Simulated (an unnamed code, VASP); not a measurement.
## IrO2: VASP beside the unnamed code

One calculation is typed for both programs; each brings its own data sets. How far apart do they land? The cell is taken from a series of runs on this material, whose earlier steps may have relaxed, scaled, displaced or heated it; both programs get it as it stands.

Calculated with the unnamed code; plane waves, with VASP 6.6.1 beside it; LDA.

## 1. Starting point

It takes space group P4_2/mnm (No. 136, tetragonal). Conventional cell: a = 4.414 Å, b = 4.414 Å, c = 3.130 Å, α = 90.00°, β = 90.00°, γ = 90.00°. Nearest to O lie 3 Ir at 1.93 to 1.97 Å. Ir has 6 O at 1.93 to 1.97 Å nearest. Farther neighbours and most contacts between anions are not listed.

## 2. The unnamed code: zone-centre phonons, LDA

The unnamed code runs on its PAW soft_1 files.

Second derivatives magnify differences that forces hide, and they need a tight electronic threshold.

Contents of input.yaml:

```yaml
crystal:
  lattice:
    - [4.4143452528, 0.0, 0.0]
    - [0.0, 4.4143452528, 0.0]
    - [0.0, 0.0, 3.1304668398]
  atoms:
    - { symbol: O, position: [0.3091461936, 0.3091461936, 0.0] }
    - { symbol: O, position: [0.1908538064, 0.8091461936, 0.5] }
    - { symbol: O, position: [0.6908538064, 0.6908538064, 0.0] }
    - { symbol: O, position: [0.8091461936, 0.1908538064, 0.5] }
    - { symbol: Ir, position: [0.0, 0.0, 0.0] }
    - { symbol: Ir, position: [0.5, 0.5, 0.5] }
kpoints:
  mp_grid: { grid: [8, 8, 12] }
hamiltonian:
  xc: lda
  pseudopotentials: { kind: paw, paw: { folder: soft_1 }, xc_functional: pbe }
scf:
  occupations: { method: methfessel_paxton, width: 0.2 }
output:
  eigenvalues: true
phonons:
  method: dfpt
```

On the command line:

```console
$ dft run input.yaml --threads 8 --pin off --max-ram 16384MiB --backend cpu --events-out ev --progress --plain --runs-dir out
```

Numbers of over 12 decimals in the logs are rounded to 6 here.

Log:

```text
zone centre: on kpoints.mp_grid the ground state, and the responses unless they are solved on pairs of k-points, stand on 238 of the mesh's 768 k-points, reduced under 2 symmetry operations, with k and −k counted as one. Each operation leaves every solved displacement unchanged or reverses it
Engine: dft, x86_64-unknown-linux-gnu
Pseudopotentials: kind: paw
Pseudopotential: O, paw, valence charge 6, recommended cutoff 420 eV (normal), soft_1/O.paw
Pseudopotential: Ir, paw, valence charge 17, recommended cutoff 420 eV (normal), soft_1/Ir.paw
Functional definition: SPW92
  exchange = slater_x
  correlation = pw_c
Crystal: 6 atoms, lattice volume = 61.002 Å³
Basis set: ecut = 420 eV, 1195 PW (Γ), exchange–correlation on 60×60×48 points (8 copies of the dense FFT grid, shifted against one another)
Bands: 35, of which v1, the nominal top of the filled ones, is band 29 counted from 1 (28 counted from 0)
Symmetry: 16 space group operations
k-points: 238 of 768 (irreducible under 2 space group operations, time reversal used)
Non-local potential: O, projectors of the file, l = 0: 2, l = 1: 2, l = 2: 1
Non-local potential: Ir, projectors of the file, l = 0: 3, l = 1: 2, l = 2: 2, l = 3: 1
PAW form: soft (Blöchl's): semilocal exchange-correlation on the pseudo side does not see the compensation charge
PAW frozen core: O, regenerated for the run's functional, and the local potential with it (the file was generated under x = pbe(κ = 0.804, μ = 0.219515), c = pbe(β = 0.066725))
PAW frozen core: Ir, regenerated for the run's functional, and the local potential with it (the file was generated under x = pbe(κ = 0.804, μ = 0.219515), c = pbe(β = 0.066725))
PAW one-centre angular grid: O, 110 points (default); XC on 64 Gauss nodes
PAW one-centre angular grid: Ir, 590 points (default); XC on 64 Gauss nodes
Initial density: superposition of atomic densities (chi_scale 0.1, normalization cell, long waves kept (reshape's long-wave potential 0.00 eV rms))
Initial wavefunctions: pseudopotential atomic-orbital guess
Functional: x = slater, c = lda
SCF iter   1: F=—  HF=-25545.935387 eV  |F-HF|=—  |Δ(HF+E_count)|=         —  Δρ=9.25e-2  dr2=1.91e0  ethr=3.10e-3  ⟨swp⟩=5.1  Hψ=31062  notcnv=0
preconditioner: auto → Kerker (q_TF=auto, 2.705 Å⁻¹)  [metal: Δε(μ)=0.037 eV  Ē_g=11.367 eV  σ=0.200 eV  W_gap=0.15  n_scr=18 (ndim 8)  ℏωp=30.8 eV  f_vac=0.000  D(μ)=2.56/eV (n_scr^D=18)]
SCF iter   2: F=—  HF=-25545.641596 eV  |F-HF|=—  |Δ(HF+E_count)|=   2.94e-1  S|Δr|=    0.00e0  Δρ=4.98e-2  dr2=5.84e-1  ethr=3.10e-3  ⟨swp⟩=2.0  Hψ=11222  notcnv=0  defer=15
SCF iter   3: F=—  HF=-25545.523515 eV  |F-HF|=—  |Δ(HF+E_count)|=   1.18e-1  S|Δr|=    0.00e0  Δρ=5.63e-3  dr2=1.95e-2  ethr=1.01e-3  ⟨swp⟩=2.7  Hψ=14552  notcnv=0  defer=15
SCF iter   4: F=—  HF=-25545.520908 eV  |F-HF|=—  |Δ(HF+E_count)|=   2.61e-3  S|Δr|=    0.00e0  Δρ=1.49e-3  dr2=2.21e-3  ethr=3.36e-5  ⟨swp⟩=1.0  Hψ=10216  notcnv=0  defer=238
SCF iter   5: F=—  HF=-25545.520521 eV  |F-HF|=—  |Δ(HF+E_count)|=   3.87e-4  S|Δr|=    0.00e0  Δρ=4.71e-4  dr2=1.56e-4  ethr=3.80e-6  ⟨swp⟩=2.2  Hψ=12014  notcnv=0  defer=238
SCF iter   6: F=—  HF=-25545.520510 eV  |F-HF|=—  |Δ(HF+E_count)|=   1.09e-5  S|Δr|=    0.00e0  Δρ=1.33e-4  dr2=1.28e-5  ethr=2.69e-7  ⟨swp⟩=2.5  Hψ=13107  notcnv=0  defer=238
SCF iter   7: F=—  HF=-25545.520510 eV  |F-HF|=—  |Δ(HF+E_count)|=   6.84e-8  S|Δr|=    0.00e0  Δρ=3.00e-5  dr2=4.84e-7  ethr=2.20e-8  ⟨swp⟩=2.0  Hψ=13136  notcnv=0  defer=238
SCF iter   8: F=—  HF=-25545.520509 eV  |F-HF|=—  |Δ(HF+E_count)|=   1.10e-6  S|Δr|=    0.00e0  Δρ=5.48e-6  dr2=1.02e-8  ethr=8.34e-10  ⟨swp⟩=2.4  Hψ=13853  notcnv=0  defer=238
SCF iter   9: F=—  HF=-25545.520509 eV  |F-HF|=—  |Δ(HF+E_count)|=   2.45e-9  S|Δr|=    0.00e0  Δρ=8.85e-7  dr2=2.62e-10  ethr=1.76e-11  ⟨swp⟩=2.1  Hψ=13179  notcnv=0  defer=238
SCF iter  10: F=-25545.520509 eV  HF=-25545.520509 eV  |F-HF|=2.55e-11  |Δ(HF+E_count)|=  4.73e-11  S|Δr|=    0.00e0  Δρ=1.65e-7  dr2=9.14e-12  ethr=1.00e-12  ⟨swp⟩=9.4  Hψ=46008  notcnv=0
SCF 1 converged in 10 iterations: F = -25545.520509 eV  dr2 = 9.14e-12
  greatest PAW one-centre occupation: 1.000 electrons in one spin orbital (limit 2), on the Ir atom at site 4 (counted from 0), in its partial waves of l = 0
DFPT response loops at Γ: preconditioner auto → Kerker (q_TF=auto, 2.705 Å⁻¹) (partly filled bands, converged f_vac=0.012); β = 1.00, the filter's whole step (`scf.mixing.beta` (0.50) is not read by the response loops under this deck's `scf.mixing.preconditioner`; to damp them name `kerker` or `kerker_dos`, under which they read `scf.mixing.beta`, and type it under 1.00, their step now; both keys bind the ground state too); Broyden in place of MSR1
SCF converged after 10 iterations
Stability not checked: this state was not tested for a lower state beside it, because cold or Methfessel-Paxton smearing, or corrected tetrahedra, fill the levels in a way that the test cannot read (fill_not_monotonic; see scf.lower_state_search)
Free energy (F): -25545.520509 eV
Harris-Foulkes:  -25545.520509 eV  (|F-HF|=2.55e-11)
Internal energy: -25545.524515 eV  (E = F + TS)
E sigma→0 (E₀):  -25545.521511 eV
Entropy (-TS):   0.004006 eV (0.668 meV/atom)
Fermi energy:    15.221916 eV
--- Per-component energies (eV) ---
  E_band       = -430.357917
  E_kinetic    = 1750.276937
  E_local      = -4389.535620  (includes V_loc(G=0)·N_el)
  E_nonlocal   = 614.526217
  E_hartree    = 1606.928860
  E_xc         = -735.719474
  E_vxc        = -870.016066  (∫ρ·V_xc dr)
  E_paw        = -18594.932914  (= ΣΔE_a)
  E_vpaw       = -749.471188  (= ΣTr[D̂ρ^β])
  E_aug_tail   = 0.003947  (compensation charges beyond the density's cutoff)
  E_ewald      = -5798.283520
  E_core_change = 1.211052  (= ΣΔE_core)
  E_smearing   = 0.004006  (= −TS)
  E_closure    = 0.000000  (closes the sum)
  Σ components = -25545.520509   (vs F -25545.520509, Δ=0.00e0)
--- Band table (eV; the first three rows and the last of 238) ---
  k-point 0: bands = [... 25 lower, 12.6172, 12.6625, 12.7564, 12.9234, 16.2284, 16.5927, 19.6215, 19.6360, ... 2 higher]
  k-point 1: bands = [... 25 lower, 12.8099, 13.0115, 13.1288, 13.1288, 16.3959, 16.5148, 19.4195, 19.4195, ... 2 higher]
  k-point 2: bands = [... 25 lower, 13.1320, 13.2329, 13.8213, 13.8213, 16.2896, 16.8303, 18.9376, 18.9376, ... 2 higher]
  k-point 237: bands = [... 25 lower, 13.2553, 13.8776, 13.8776, 14.6986, 14.6986, 17.5885, 17.5885, 18.6739, ... 2 higher]
--- Phonons (Γ-DFPT): 4 representative perturbations + reference, on 238 of 768 k-points (Σ response iterations 14) ---
  k mesh reduced under 2 symmetry operations, with k and −k counted as one. Each operation leaves every solved displacement unchanged or reverses it
  ASR residual: 8.806e-5 → 0.000e0 eV/Å²; symmetrization residual: 4.717e-6 eV/Å²
  ASR residual per site (eV/Å²): 8.81e-5 8.81e-5 8.81e-5 8.81e-5 5.66e-5 5.66e-5
  Γ frequencies (cm⁻¹): 0.00 0.00 0.00 173.58 191.85 246.81 246.81 377.22 387.58 387.58 599.28 599.28 727.05 739.78 777.14 788.84 788.84 790.26
  non-analytic LO–TO correction: not included (Born effective charges unavailable; polar crystals: no LO–TO splitting at Γ)
```

Elapsed: 30 s, on 8 threads of AMD EPYC 7B13 (Zen 3), shared host; peak memory 1.7 GiB.

(Continued in part 2 of 2.)

[Lines on the potential files, build, host, timing and source positions are cut from VASP's logs without a mark.]

[Logs are printed without paths, hosts, clocks, repeated set-up lines and the standing remarks that a program may print on its own settings, such as how far it seeks lower states.]

[Hosts, paths, dates, database ids (printed as entryN), source tags and the programs' standing remarks are cut or masked in the printed files.]

[VASP runs that did not converge can be left out without a line of their own.]
